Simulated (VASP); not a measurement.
# ZrTi2 (P6/mmm) in VASP: a series of runs

The runs below take ZrTi2 through single point, with r2SCAN.

Program: VASP 6.6.1. These are calculated values, not measurements. Logs are shortened: lines on timing, memory, paths and dates and some standing lists are left out, and cuts for length are marked.

## Step 1: The cell of the first run

It takes space group P6/mmm (No. 191, hexagonal). Conventional cell: a = 4.724 Å, b = 4.724 Å, c = 3.003 Å, α = 90.00°, β = 90.00°, γ = 120.00°. Zr (site symmetry 6/mmm) has 2 Zr at 3.00 Å and 12 Ti at 3.11 Å within 4.0 Å. Ti (site symmetry -6m2) has 5 Ti at 2.73 to 3.00 Å and 6 Zr at 3.11 Å within 3.6 Å.

## Step 2: Single point, r2SCAN

File POSCAR:

```
ZrTi2
1.0
    4.7244142807      0.0000000000      0.0000000000
   -2.3622071403      4.0914627851      0.0000000000
    0.0000000000      0.0000000000      3.0034453200
Zr Ti
1 2
Direct
    0.0000000000      0.0000000000      0.0000000000
    0.6666666700      0.3333333300      0.5000000000
    0.3333333300      0.6666666700      0.5000000000
```

File INCAR.step1:

```
PREC     = Accurate       # precision mode
ENCUT    = 520            # plane-wave cutoff, eV
ISMEAR   = 0              # smearing method
SIGMA    = 0.1            # smearing width, eV
LREAL    = F              # projectors in reciprocal space
LASPH    = T              # aspherical terms in the spheres
NELM     = 100            # most SCF steps
NBANDS   = 25             # bands
GGA      = PE             # functional
ALGO     = Normal         # electronic algorithm
EDIFF    = 1E-4           # SCF threshold, eV
LWAVE    = T              # write WAVECAR
LCHARG   = F              # write CHGCAR
```

File INCAR.step2:

```
PREC     = Accurate       # precision mode
ENCUT    = 520            # plane-wave cutoff, eV
EDIFF    = 1E-6           # SCF threshold, eV
ISMEAR   = 0              # smearing method
SIGMA    = 0.1            # smearing width, eV
LREAL    = F              # projectors in reciprocal space
LASPH    = T              # aspherical terms in the spheres
NELM     = 100            # most SCF steps
ALGO     = Normal         # electronic algorithm
ISIF     = 2              # what is computed and relaxed
LWAVE    = F              # write WAVECAR
LCHARG   = F              # write CHGCAR
METAGGA  = R2SCAN         # meta-GGA
LMIXTAU  = T            
NBANDS   = 25             # bands
ISTART   = 1
```

File KPOINTS:

```
regular mesh
0
Gamma
  6 6 6
```

Potentials or basis: VASP PAW PBE potentials, release 64 (Zr_sv, Ti_sv).

Launch:

```sh
> cat potpaw_PBE.64/Zr_sv/POTCAR potpaw_PBE.64/Ti_sv/POTCAR > POTCAR
> cp INCAR.step1 INCAR
> mpirun -np 1 vasp_std > vasp.out
> cp INCAR.step2 INCAR
> mpirun -np 1 vasp_std > vasp.out
```

OUTCAR:

```text
PREC = Accurate
   ENCUT = 520
   EDIFF = 1E-6
   ISMEAR = 0
   LREAL = F
   LASPH = T
   NELM = 100
   ISIF = 2
   METAGGA = R2SCAN
   ISTART = 1

 ion  position               nearest neighbor table
   1  0.000  0.000  0.000-   2 3.11   3 3.11   2 3.11   3 3.11   3 3.11   3 3.11   2 3.11   2 3.11
                             2 3.11   2 3.11   3 3.11   3 3.11
   2  0.667  0.333  0.500-   3 2.73   3 2.73   3 2.73   1 3.11   1 3.11   1 3.11   1 3.11   1 3.11
                             1 3.11
   3  0.333  0.667  0.500-   2 2.73   2 2.73   2 2.73   1 3.11   1 3.11   1 3.11   1 3.11   1 3.11
                             1 3.11

  LATTYP: Found a hexagonal cell.
 ALAT       =     4.7244142807
 C/A-ratio  =     0.6357286092

  Lattice vectors:

 A1 = (   4.7244142807,   0.0000000000,   0.0000000000)
 A2 = (  -2.3622071403,   4.0914627851,   0.0000000000)
 A3 = (   0.0000000000,   0.0000000000,   3.0034453200)

Analysis of symmetry for initial positions (statically):
=====================================================================
 Subroutine PRICEL returns:
 Original cell was already a primitive cell.

 Routine SETGRP: Setting up the symmetry group for a
 hexagonal supercell.

 Subroutine GETGRP returns: Found 24 space group operations
 (whereof 24 operations were pure point group operations)
 out of a pool of 24 trial point group operations.

The static configuration has the point symmetry D_6h.

Analysis of symmetry for dynamics (positions and initial velocities):
=====================================================================
 Subroutine PRICEL returns:
 Original cell was already a primitive cell.

 Routine SETGRP: Setting up the symmetry group for a
 hexagonal supercell.

 Subroutine GETGRP returns: Found 24 space group operations
 (whereof 24 operations were pure point group operations)
 out of a pool of 24 trial point group operations.

The dynamic configuration has the point symmetry D_6h.

 Subroutine INISYM returns: Found 24 space group operations
 (whereof 24 operations are pure point group operations),
 and found     1 'primitive' translations

----------------------------------------------------------------------------------------

                                     Primitive cell

  volume of cell :      58.0559

  direct lattice vectors                    reciprocal lattice vectors
     4.724414281  0.000000000  0.000000000     0.211666450  0.122205682  0.000000000
    -2.362207140  4.091462785  0.000000000     0.000000000  0.244411364  0.000000000
     0.000000000  0.000000000  3.003445320     0.000000000  0.000000000  0.332950959

  length of vectors
     4.724414281  4.724414281  3.003445320     0.244411364  0.244411364  0.332950959

  position of ions in fractional coordinates (direct lattice)
     0.000000000  0.000000000  0.000000000
     0.666666670  0.333333330  0.500000000
     0.333333330  0.666666670  0.500000000

  ion indices of the primitive-cell ions
   primitive index   ion index
                 1           1
                 2           2
                 3           3

----------------------------------------------------------------------------------------

 KPOINTS: regular mesh

Automatic generation of k-mesh.
 Grid dimensions read from file:
 generate k-points for:    6    6    6

 Generating k-lattice:

  Cartesian coordinates                     Fractional coordinates (reciprocal lattice)
     0.035277742  0.020367614  0.000000000     0.166666667  0.000000000  0.000000000
     0.000000000  0.040735227  0.000000000     0.000000000  0.166666667  0.000000000
     0.000000000  0.000000000  0.055491827     0.000000000  0.000000000  0.166666667

  Length of vectors
     0.040735227  0.040735227  0.055491827

  Shift w.r.t. Gamma in fractional coordinates (k-lattice)
     0.000000000  0.000000000  0.000000000

 Subroutine IBZKPT returns following result:
 ===========================================

 Found     28 irreducible k-points:

 Following reciprocal coordinates:
            Coordinates               Weight
  0.000000  0.000000  0.000000      1.000000
  0.166667  0.000000  0.000000      6.000000
  0.333333  0.000000  0.000000      6.000000
  0.500000 -0.000000  0.000000      3.000000
  0.166667  0.166667  0.000000      6.000000
  0.333333  0.166667  0.000000     12.000000
[... 16 lines left out ...]
  0.166667  0.000000  0.500000      6.000000
  0.333333  0.000000  0.500000      6.000000
 [... further k-points ...]
   k-points           NKPTS =     28   k-points in BZ     NKDIM =     28   number of bands    NBANDS=     25
   number of dos      NEDOS =    301   number of ions     NIONS =      3
   total plane-waves  NPLWV =  31104
   dimension x,y,z NGX =    36 NGY =   36 NGZ =   24
   dimension x,y,z NGXF=    72 NGYF=   72 NGZF=   48
   ions per type =               1   2
   NGX,Y,Z   is equivalent  to a cutoff of  12.67, 12.67, 13.28 a.u.
   NGXF,Y,Z  is equivalent  to a cutoff of  25.34, 25.34, 26.57 a.u.
[... 64 lines left out ...]
 Fermi energy:         8.5607031634

 k-point     1 :       0.0000    0.0000    0.0000
  band No.  band energies     occupation
      1     -50.5975      2.00000
      2     -50.4680      2.00000
      3     -41.7080      2.00000
      4     -25.9628      2.00000
      5     -25.9628      2.00000
      6     -25.6714      2.00000
[... 17 lines left out ...]
     24      10.2378      0.00000
     25      10.7190      0.00000

 k-point     2 :       0.1667    0.0000    0.0000
  band No.  band energies     occupation
      1     -50.5899      2.00000
      2     -50.4757      2.00000
      3     -41.7082      2.00000
      4     -25.9758      2.00000
      5     -25.9454      2.00000
      6     -25.6655      2.00000
[... 17 lines left out ...]
     24      10.3858      0.00000
     25      11.0682      0.00000

 k-point     3 :       0.3333    0.0000    0.0000
  band No.  band energies     occupation
      1     -50.5702      2.00000
      2     -50.4955      2.00000
      3     -41.7087      2.00000
      4     -25.9997      2.00000
      5     -25.8987      2.00000
      6     -25.6503      2.00000
[... 17 lines left out ...]
     24      11.0622      0.00000
     25      11.1833      0.00000

 k-point     4 :       0.5000   -0.0000    0.0000
  band No.  band energies     occupation
      1     -50.5544      2.00000
      2     -50.5113      2.00000
      3     -41.7089      2.00000
      4     -26.0108      2.00000
      5     -25.8642      2.00000
      6     -25.6482      2.00000
[... 17 lines left out ...]
     24      10.7380      0.00000
     25      11.6439      0.00000

 k-point     5 :       0.1667    0.1667    0.0000
  band No.  band energies     occupation
      1     -50.5759      2.00000
      2     -50.4897      2.00000
      3     -41.7086      2.00000
      4     -25.9951      2.00000
      5     -25.9092      2.00000
      6     -25.6548      2.00000
[... 17 lines left out ...]
     24      10.8466      0.00000
     25      11.2236      0.00000

 k-point     6 :       0.3333    0.1667    0.0000
  band No.  band energies     occupation
      1     -50.5544      2.00000
      2     -50.5113      2.00000
      3     -41.7089      2.00000
      4     -26.0132      2.00000
      5     -25.8490      2.00000
      6     -25.6697      2.00000
[... 17 lines left out ...]
     24      10.7424      0.00000
     25      11.5300      0.00000
[... 393 lines left out ...]
 k-point    21 :       0.3333    0.3333    0.3333
  band No.  band energies     occupation
      1     -50.5114      2.00000
      2     -50.5114      2.00000
      3     -41.6307      2.00000
      4     -25.9985      2.00000
      5     -25.8261      2.00000
      6     -25.8261      2.00000
[... 17 lines left out ...]
     24      10.9047      0.00000
     25      12.0956      0.00000

 k-point    22 :       0.0000    0.0000    0.5000
  band No.  band energies     occupation
      1     -50.5672      2.00000
      2     -50.4408      2.00000
      3     -41.6051      2.00000
      4     -25.9529      2.00000
      5     -25.9262      2.00000
      6     -25.9262      2.00000
[... 17 lines left out ...]
     24      12.7925      0.00000
     25      12.7926      0.00000

 k-point    23 :       0.1667    0.0000    0.5000
  band No.  band energies     occupation
      1     -50.5598      2.00000
      2     -50.4483      2.00000
      3     -41.6049      2.00000
      4     -25.9468      2.00000
      5     -25.9367      2.00000
      6     -25.9078      2.00000
[... 17 lines left out ...]
     24      12.3259      0.00000
     25      12.3426      0.00000

 k-point    24 :       0.3333    0.0000    0.5000
  band No.  band energies     occupation
      1     -50.5406      2.00000
      2     -50.4677      2.00000
      3     -41.6045      2.00000
      4     -25.9562      2.00000
      5     -25.9300      2.00000
      6     -25.8653      2.00000
[... 17 lines left out ...]
     24      11.5201      0.00000
     25      11.9006      0.00000

 [... further k-points ...]

------------------------ aborting loop because EDIFF is reached ----------------------------------------

  FORCE on cell =-STRESS in cart. coord.  units (eV):
  Direction    XX          YY          ZZ          XY          YZ          ZX
  --------------------------------------------------------------------------------------
  -------------------------------------------------------------------------------------
  Total        0.1004676      0.1004676      0.2527559      0.0000000      0.0000000      0.0000000
  in kB        2.7726210      2.7726210      6.9753437      0.0000000      0.0000000      0.0000000
  external PRESSURE =       4.1735286 kB  Pullay stress =       0.0000000 kB

 VOLUME and BASIS-vectors are now :
 -----------------------------------------------------------------------------
  energy-cutoff  :      520.00
  volume of cell :       58.06
      direct lattice vectors                 reciprocal lattice vectors
     4.724414281  0.000000000  0.000000000     0.211666450  0.122205682  0.000000000
    -2.362207140  4.091462785  0.000000000     0.000000000  0.244411364  0.000000000
     0.000000000  0.000000000  3.003445320     0.000000000  0.000000000  0.332950959

 POSITION                                       TOTAL-FORCE (eV/Angst)
 -----------------------------------------------------------------------------------
      0.00000      0.00000      0.00000        -0.000000     -0.000000      0.000000
      2.36221      1.36382      1.50172        -0.000000      0.000000      0.000000
     -0.00000      2.72764      1.50172         0.000000      0.000000      0.000000
 -----------------------------------------------------------------------------------
    total drift:                               -0.000000      0.000000      0.000000

  FREE ENERGIE OF THE ION-ELECTRON SYSTEM (eV)
  ---------------------------------------------------
  free  energy   TOTEN  =       -48.5665719407 eV

  energy  without entropy=      -48.5504023332  energy(sigma->0) =      -48.55848714
```

Wall time 1.8 min (1 thread of Intel Xeon Platinum 8375C at 2.90GHz (Ice Lake), shared host); peak memory 0.2 GiB.

Results:

```yaml
Free_energy: -48.5666 eV
Pressure: 0.4 GPa
Band_gap_on_the_k_mesh: zero (bands 18 and 19 overlap by 0.17 eV)
```

Caveat: the PAW data sets were made with another functional, which shifts forces and pressure a little.

## Step 3: Single point, r2SCAN

File POSCAR:

```
ZrTi2
1.0
    4.7244142807      0.0000000000      0.0000000000
   -2.3622071403      4.0914627851      0.0000000000
    0.0000000000      0.0000000000      3.0034453200
Zr Ti
1 2
Direct
    0.0000000000      0.0000000000      0.0000000000
    0.6666666667      0.3333333333      0.5000000000
    0.3333333333      0.6666666667      0.5000000000
```

File INCAR.step1:

```
ALGO = Normal ; EDIFF = 1E-4
ENCUT = 520 ; GGA = PE
ISMEAR = 0 ; LASPH = True
LCHARG = False ; LREAL = False
LWAVE = True ; NBANDS = 25
NELM = 100 ; PREC = Accurate
SIGMA = 0.1
```

File INCAR.step2:

```
ALGO = Normal ; EDIFF = 1E-6
ENCUT = 520 ; ISIF = 2
ISMEAR = 0 ; ISTART = 1
LASPH = True ; LCHARG = True
LELF = True ; LMIXTAU = True
LREAL = False ; LVHAR = True
LWAVE = False ; METAGGA = R2SCAN
NBANDS = 25 ; NELM = 100
PREC = Accurate ; SIGMA = 0.1
```

File KPOINTS:

```
k-points
0
Gamma
  6 6 6
```

Potentials or basis: VASP PAW PBE potentials, release 64 (Zr_sv, Ti_sv).

Launch:

```sh
> cat potpaw_PBE.64/Zr_sv/POTCAR potpaw_PBE.64/Ti_sv/POTCAR > POTCAR
> cp INCAR.step1 INCAR
> mpirun -np 1 vasp_std > vasp.out
> cp INCAR.step2 INCAR
> mpirun -np 1 vasp_std > vasp.out
```

Run time: 2.1 min. Hardware: 1 thread of Intel Xeon Platinum 8375C at 2.90GHz (Ice Lake), shared host; peak memory 0.2 GiB.

Results (log left out):

```yaml
Free_energy: -48.5666 eV
Pressure: 0.4 GPa
Band_gap_on_the_k_mesh: zero (bands 18 and 19 overlap by 0.17 eV)
```

Stress tensor (GPa, compression positive):
```
0.28 0.00 0.00
0.00 0.28 0.00
0.00 0.00 0.70
```

Levels at points of the mesh, in eV from the Fermi level:
```tsv
k point	band 16	band 17	band 18	band 19	band 20	band 21
(0.00, 0.00, 0.00)	-1.04	-0.42	-0.42	0.02	1.05	1.53
(0.50, 0.00, 0.00)	-0.37	-0.35	-0.31	0.15	0.79	0.96
(0.00, 0.00, 0.50)	-2.18	-2.16	-2.16	1.13	1.13	1.31
(0.50, 0.00, 0.50)	-1.39	-0.72	-0.56	0.60	0.79	0.97
```

Caveat: the PAW data sets were made with another functional, which shifts forces and pressure a little.

## Step 4: Single point, r2SCAN

POSCAR is that of step 3.

File INCAR.step1:

```
PREC = Accurate ; ENCUT = 520
ISMEAR = 0 ; SIGMA = 0.1
LREAL = F ; LASPH = T
NELM = 100 ; NBANDS = 25
GGA = PE ; ALGO = Normal
EDIFF = 1E-4 ; LWAVE = T
LCHARG = F
```

File INCAR.step2:

```
PREC = Accurate ; ENCUT = 520
EDIFF = 1E-6 ; ISMEAR = 0
SIGMA = 0.1 ; LREAL = F
LASPH = T ; NELM = 100
ALGO = Normal ; ISIF = 2
LWAVE = F ; LCHARG = T
METAGGA = R2SCAN ; LMIXTAU = T
LELF = T ; LVHAR = T
NBANDS = 25 ; ISTART = 1
```

File KPOINTS:

```
regular mesh
0
Gamma
  6 6 8
```

Launch:

```sh
> cat potpaw_PBE.64/Zr_sv/POTCAR potpaw_PBE.64/Ti_sv/POTCAR > POTCAR
> cp INCAR.step1 INCAR
> mpirun -np 1 vasp_std > vasp.out
> cp INCAR.step2 INCAR
> mpirun -np 1 vasp_std > vasp.out
```

Run time: 2.5 min. Hardware: 1 thread of Intel Xeon Platinum 8375C at 2.90GHz (Ice Lake), shared host; peak memory 0.21 GiB.

The run converged. Its results:

| Item | Value |
| --- | --- |
| Free energy | -48.5736 eV |
| Pressure | 0.2 GPa |
| Band gap on the k mesh | zero (bands 18 and 19 overlap by 0.17 eV) |

Stress tensor (GPa, compression positive):
```
-0.09  0.00  0.00
 0.00 -0.09  0.00
 0.00  0.00  0.65
```

Levels at points of the mesh, in eV from the Fermi level:
```
           k point  band 14  band 15  band 16  band 17  band 18  band 19  band 20  band 21  band 22  band 23
(0.00, 0.00, 0.00)    -2.32    -1.10    -1.10    -0.46    -0.46    -0.03     1.00     1.49     1.49     1.65
(0.50, 0.00, 0.00)    -3.62    -2.97    -0.41    -0.40    -0.36     0.09     0.73     0.92     1.11     1.78
(0.00, 0.00, 0.50)    -2.29    -2.24    -2.24    -2.21    -2.21     1.08     1.08     1.28     1.28     3.73
(0.50, 0.00, 0.50)    -2.53    -1.67    -1.43    -0.76    -0.61     0.55     0.74     0.92     1.08     2.39
```

Caveat: the PAW data sets were made with another functional, which shifts forces and pressure a little.

## Step 5: Single point, r2SCAN

POSCAR is that of step 4.

File INCAR.step1:

```
SYSTEM = ZrTi2
  ALGO = Normal
  EDIFF = 1E-4
  ENCUT = 520
  GGA = PE
  ISMEAR = 0
  LASPH = .TRUE.
  LCHARG = .FALSE.
  LREAL = .FALSE.
  LWAVE = .TRUE.
  NBANDS = 25
  NELM = 80
  PREC = Accurate
  SIGMA = 0.1
```

File INCAR.step2:

```
SYSTEM = ZrTi2
  ALGO = Normal
  EDIFF = 1E-6
  ENCUT = 520
  ISIF = 2
  ISMEAR = 0
  ISTART = 1
  LASPH = .TRUE.
  LCHARG = .FALSE.
  LMIXTAU = .TRUE.
  LREAL = .FALSE.
  LWAVE = .FALSE.
  METAGGA = R2SCAN
  NBANDS = 25
  NELM = 80
  PREC = Accurate
  SIGMA = 0.1
```

File KPOINTS:

```
k-points
0
G
  9 9 10
  0 0 0
```

Launch:

```sh
> cat potpaw_PBE.64/Zr_sv/POTCAR potpaw_PBE.64/Ti_sv/POTCAR > POTCAR
> cp INCAR.step1 INCAR
> mpirun -np 1 vasp_std > vasp.out
> cp INCAR.step2 INCAR
> mpirun -np 1 vasp_std > vasp.out
```

It took 6.1 min on 1 thread of Intel Xeon Platinum 8375C at 2.90GHz (Ice Lake), shared host; peak memory 0.24 GiB.

It converged, with:

| Property | Result |
| --- | --- |
| Free energy | -48.5822 eV |
| Pressure | 0.1 GPa |
| Band gap on the k mesh | zero (bands 18 and 19 overlap by 0.27 eV) |

Stress tensor (GPa, compression positive):
```
-0.04  0.00  0.00
 0.00 -0.04  0.00
 0.00  0.00  0.30
```

Levels at points of the mesh, in eV from the Fermi level:
```
           k point  band 16  band 17  band 18  band 19  band 20  band 21
(0.00, 0.00, 0.00)    -1.08    -0.45    -0.45    -0.02     1.02     1.50
(0.00, 0.00, 0.50)    -2.22    -2.19    -2.19     1.09     1.09     1.29
```

Caveat: the PAW data sets were made with another functional, which shifts forces and pressure a little.

## Step 6: Overview

```tsv
k mesh	gap on the mesh (eV)	pressure (GPa)
6 × 6 × 6	none	0.4
6 × 6 × 8	none	0.2
9 × 9 × 10	none	0.1
```

Alike in all rows: task single point; level r2SCAN; potentials or basis VASP PAW PBE potentials, release 64 (Zr_sv, Ti_sv); no spin polarisation; cell as given; cutoff (eV) 520; smearing gaussian 0.1 eV.

Caveats: the PAW data sets were made with another functional, which shifts forces and pressure a little.

Total energies depend on the potentials used, so only differences within one code and one set of settings carry meaning.
